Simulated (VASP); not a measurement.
# InAg3 (Pm-3m) in VASP: a series of runs, part 2 of 2

VASP 6.6.1. The steps go on from the part before.

**4. Single point, PBEsol**

This run uses another cell than the first one, of 17.97 Å³/atom, 1.063 times its volume.

INCAR reads:

```
PREC = Accurate
ENCUT = 520
EDIFF = 1E-7
ISMEAR = 0
SIGMA = 0.15
LREAL = F
LASPH = T
NELM = 80
ALGO = Normal
ISIF = 2
LWAVE = F
LCHARG = T
GGA = PS
LELF = T
LVHAR = T
NBANDS = 31
```

KPOINTS reads:

```
Automatic mesh
0
Gamma
  6 6 6
```

POSCAR reads:

```
InAg3
1.0
    4.1577675430      0.0000000000      0.0000000000
    0.0000000000      4.1577675430      0.0000000000
    0.0000000000      0.0000000000      4.1577675430
In Ag
1 3
Direct
    0.0000000000      0.0000000000      0.0000000000
    0.0000000000      0.5000000000      0.5000000000
    0.5000000000      0.0000000000      0.5000000000
    0.5000000000      0.5000000000      0.0000000000
```

Potentials or basis: VASP PAW PBE potentials, release 64 (In_d, Ag).

Started as:

```bash
> cat potpaw_PBE.64/In_d/POTCAR potpaw_PBE.64/Ag/POTCAR > POTCAR
> mpirun -np 1 vasp_std > vasp.out
```

OUTCAR:

```text
PREC = Accurate
   ENCUT = 520
   EDIFF = 1E-7
   ISMEAR = 0
   LREAL = F
   LASPH = T
   NELM = 80
   ISIF = 2
   GGA = PS

 ion  position               nearest neighbor table
   1  0.000  0.000  0.000-   2 2.94   3 2.94   4 2.94   2 2.94   3 2.94   2 2.94   4 2.94   2 2.94
                             3 2.94   4 2.94   3 2.94   4 2.94
   2  0.000  0.500  0.500-   1 2.94   3 2.94   4 2.94   1 2.94   4 2.94   1 2.94   3 2.94   1 2.94
                             3 2.94   4 2.94   4 2.94   3 2.94
   3  0.500  0.000  0.500-   1 2.94   2 2.94   4 2.94   1 2.94   4 2.94   2 2.94   4 2.94   4 2.94
                             1 2.94   2 2.94   1 2.94   2 2.94
   4  0.500  0.500  0.000-   1 2.94   2 2.94   3 2.94   2 2.94   3 2.94   1 2.94   3 2.94   3 2.94
                             1 2.94   2 2.94   2 2.94   1 2.94

  LATTYP: Found a simple cubic cell.
 ALAT       =     4.1577675430

  Lattice vectors:

 A1 = (   4.1577675430,   0.0000000000,   0.0000000000)
 A2 = (   0.0000000000,   4.1577675430,   0.0000000000)
 A3 = (   0.0000000000,   0.0000000000,   4.1577675430)

Analysis of symmetry for initial positions (statically):
=====================================================================
 Subroutine PRICEL returns:
 Original cell was already a primitive cell.

 Routine SETGRP: Setting up the symmetry group for a
 simple cubic supercell.

 Subroutine GETGRP returns: Found 48 space group operations
 (whereof 48 operations were pure point group operations)
 out of a pool of 48 trial point group operations.

The static configuration has the point symmetry O_h .

Analysis of symmetry for dynamics (positions and initial velocities):
=====================================================================
 Subroutine PRICEL returns:
 Original cell was already a primitive cell.

 Routine SETGRP: Setting up the symmetry group for a
 simple cubic supercell.

 Subroutine GETGRP returns: Found 48 space group operations
 (whereof 48 operations were pure point group operations)
 out of a pool of 48 trial point group operations.

The dynamic configuration has the point symmetry O_h .

 Subroutine INISYM returns: Found 48 space group operations
 (whereof 48 operations are pure point group operations),
 and found     1 'primitive' translations

----------------------------------------------------------------------------------------

                                     Primitive cell

  volume of cell :      71.8755

  direct lattice vectors                    reciprocal lattice vectors
     4.157767543  0.000000000  0.000000000     0.240513687  0.000000000  0.000000000
     0.000000000  4.157767543  0.000000000     0.000000000  0.240513687  0.000000000
     0.000000000  0.000000000  4.157767543     0.000000000  0.000000000  0.240513687

  length of vectors
     4.157767543  4.157767543  4.157767543     0.240513687  0.240513687  0.240513687

  position of ions in fractional coordinates (direct lattice)
     0.000000000  0.000000000  0.000000000
     0.000000000  0.500000000  0.500000000
     0.500000000  0.000000000  0.500000000
     0.500000000  0.500000000  0.000000000

  ion indices of the primitive-cell ions
   primitive index   ion index
                 1           1
[... 27 lines left out ...]

 Found     20 irreducible k-points:

 Following reciprocal coordinates:
            Coordinates               Weight
  0.000000  0.000000  0.000000      1.000000
  0.166667  0.000000  0.000000      6.000000
  0.333333  0.000000  0.000000      6.000000
  0.500000  0.000000  0.000000      3.000000
  0.166667  0.166667  0.000000     12.000000
  0.333333  0.166667  0.000000     24.000000
[... 12 lines left out ...]
  0.500000  0.500000  0.333333      6.000000
  0.500000  0.500000  0.500000      1.000000
   k-points           NKPTS =     20   k-points in BZ     NKDIM =     20   number of bands    NBANDS=     31
   number of dos      NEDOS =    301   number of ions     NIONS =      4
   total plane-waves  NPLWV =  32768
   dimension x,y,z NGX =    32 NGY =   32 NGZ =   32
   dimension x,y,z NGXF=    64 NGYF=   64 NGZF=   64
   ions per type =               1   3
   NGX,Y,Z   is equivalent  to a cutoff of  12.80, 12.80, 12.80 a.u.
   NGXF,Y,Z  is equivalent  to a cutoff of  25.59, 25.59, 25.59 a.u.
 SYSTEM =  unknown system
   PREC   = accura    normal or accurate (medium, high low for compatibility)
   ISTART =      0    job   : 0-new  1-cont  2-samecut
   ICHARG =      2    charge: 1-file 2-atom 10-const
   ISPIN  =      1    spin polarized calculation?
   LNONCOLLINEAR =      F non collinear calculations
   LSORBIT =      F    spin-orbit coupling
   LASPH  =      T    aspherical Exc in radial PAW
   ENCUT  =  520.0 eV  38.22 Ry    6.18 a.u.   7.73  7.73  7.73*2*pi/ulx,y,z
   NELM   =     80;   NELMIN=  2; NELMDL= -5     # of ELM steps
   EDIFF  = 0.1E-06   stopping-criterion for ELM
   LREAL  =      F    real-space projection
   EDIFFG = 0.1E-05   stopping-criterion for IOM
   NSW    =      0    number of steps for IOM
   IBRION =     -1    ionic relax: 0-MD 1-quasi-New 2-CG
   NFREE  =      0    steps in history (QN), initial steepest desc. (CG)
   ISIF   =      2    stress and relaxation
   ISYM   =      2    0-nonsym 1-usesym 2-fastsym
   POTIM  = 0.5000    time-step for ionic-motion
   TEBEG  =    0.0;   TEEND  =   0.0 temperature during run
   PSTRESS=    0.0 pullay stress
   NELECT =      46.0000    total number of electrons
   NUPDOWN=      -1.0000    fix difference up-down
   EMIN   =  10.00;   EMAX   =-10.00  energy-range for DOS
   EFERMI =   0.00;   METHOD = LEGACY
   ISMEAR =     0;   SIGMA  =   0.15  broadening in eV -4-tet -1-fermi 0-gaus
   EFERMI_NEDOS =   21; number of points for ismear=-14 and -15
   IALGO  =     38    algorithm
   IMIX   =      4    mixing-type and parameters
     AMIX     =   0.40;   BMIX     =  1.00
     AMIX_MAG =   1.60;   BMIX_MAG =  1.00
  volume/ion in A,a.u.               =      17.97       121.26
  Fermi-wavevector in a.u.,A,eV,Ry     =   1.410806  2.666036 27.080669  1.990373
  Thomas-Fermi vector in A             =   2.532722
   LORBIT       =      0    0 simple, 1 ext, 2 COOP (PROOUT), +10 PAW based schemes
   GGA     = PS    functional components
   LHFCALC =     F    Hartree Fock is set to
   AEXX    =    0.0000 exact exchange contribution
   IVDW    =     0    specifies the selected vdW correction
   LEPSILON=     F    determine dielectric tensor
   LRPA    =     F    only Hartree local field effects (RPA)
 non-spin polarized calculation
 Gauss-broadening in eV      SIGMA  =   0.15
  energy-cutoff  :      520.00
  volume of cell :       71.88
 maximum number of plane-waves:      1956
 NGX is ok and might be reduce to    32
   NGX = 15   NGY = 15   NGZ = 15

 number of electron      46.0000016 magnetization

 Free energy of the ion-electron system (eV)
  ---------------------------------------------------
  ext. energy  EPLUGINS =         0.00000000
  ---------------------------------------------------
  free energy    TOTEN  =       -13.14976930 eV

  energy without entropy =      -13.13707111  energy(sigma->0) =      -13.14342021

 E-fermi :   9.0439     XC(G=0): -12.1819

 val. band max:        8.9037749783   @ k =   0.5000   0.3333   0.1667
 cond. band min:       9.0997344786   @ k =   0.3333   0.1667   0.0000
 fundamental gap:      0.1959595003
 Fermi energy:         9.0438823805

 k-point     1 :       0.0000    0.0000    0.0000
  band No.  band energies     occupation
      1      -5.7160      2.00000
      2      -5.7160      2.00000
      3      -5.6799      2.00000
      4      -5.6799      2.00000
      5      -5.6799      2.00000
      6      -0.3622      2.00000
[... 669 lines left out ...]
     30      22.4508      0.00000
     31      22.4508      0.00000

------------------------ aborting loop because EDIFF is reached ----------------------------------------

  FORCE on cell =-STRESS in cart. coord.  units (eV):
  Direction    XX          YY          ZZ          XY          YZ          ZX
  --------------------------------------------------------------------------------------
  -------------------------------------------------------------------------------------
  Total       -0.7557270     -0.7557270     -0.7557270     -0.0000000      0.0000000      0.0000000
  in kB      -16.8459276    -16.8459276    -16.8459276     -0.0000000      0.0000000      0.0000000
  external PRESSURE =     -16.8459276 kB  Pullay stress =       0.0000000 kB

 VOLUME and BASIS-vectors are now :
 -----------------------------------------------------------------------------
  energy-cutoff  :      520.00
  volume of cell :       71.88
      direct lattice vectors                 reciprocal lattice vectors
     4.157767543  0.000000000  0.000000000     0.240513687  0.000000000  0.000000000
     0.000000000  4.157767543  0.000000000     0.000000000  0.240513687  0.000000000
     0.000000000  0.000000000  4.157767543     0.000000000  0.000000000  0.240513687

 POSITION                                       TOTAL-FORCE (eV/Angst)
 -----------------------------------------------------------------------------------
      0.00000      0.00000      0.00000         0.000000      0.000000      0.000000
      0.00000      2.07888      2.07888         0.000000      0.000000      0.000000
      2.07888      0.00000      2.07888         0.000000      0.000000      0.000000
      2.07888      2.07888      0.00000         0.000000      0.000000      0.000000
 -----------------------------------------------------------------------------------
    total drift:                                0.000000     -0.000000     -0.000000

  FREE ENERGIE OF THE ION-ELECTRON SYSTEM (eV)
  ---------------------------------------------------
  free  energy   TOTEN  =       -13.1497692982 eV

  energy  without entropy=      -13.1370711147  energy(sigma->0) =      -13.14342021
```

Wall time 26 s (1 thread of Intel Xeon Platinum 8559C (Emerald Rapids), shared host); peak memory 0.19 GiB.

Results:

```
Free energy            : -13.1498 eV
Pressure               : -1.7 GPa
Band gap on the k mesh : none (metal or under the smearing width)
```

Caveat: the PAW data sets were made with another functional, which shifts forces and pressure a little.

**5. The runs side by side**

```tsv
cell	gap on the mesh (eV)	pressure (GPa)
Pm-3m, 16.9 Å³/atom	none	5.5
Pm-3m, 17.44 Å³/atom	none	1.5
Pm-3m, 17.97 Å³/atom	none	-1.7
```

Alike in all rows: task single point; level PBEsol; potentials or basis VASP PAW PBE potentials, release 64 (In_d, Ag); no spin polarisation; k mesh 6 × 6 × 6; cutoff (eV) 520; smearing gaussian 0.15 eV.

Every run on the cell as given and a fine mesh finds a metal.

Caveats: the PAW data sets were made with another functional, which shifts forces and pressure a little.

Absolute energies hang on the potentials; compare differences alone.
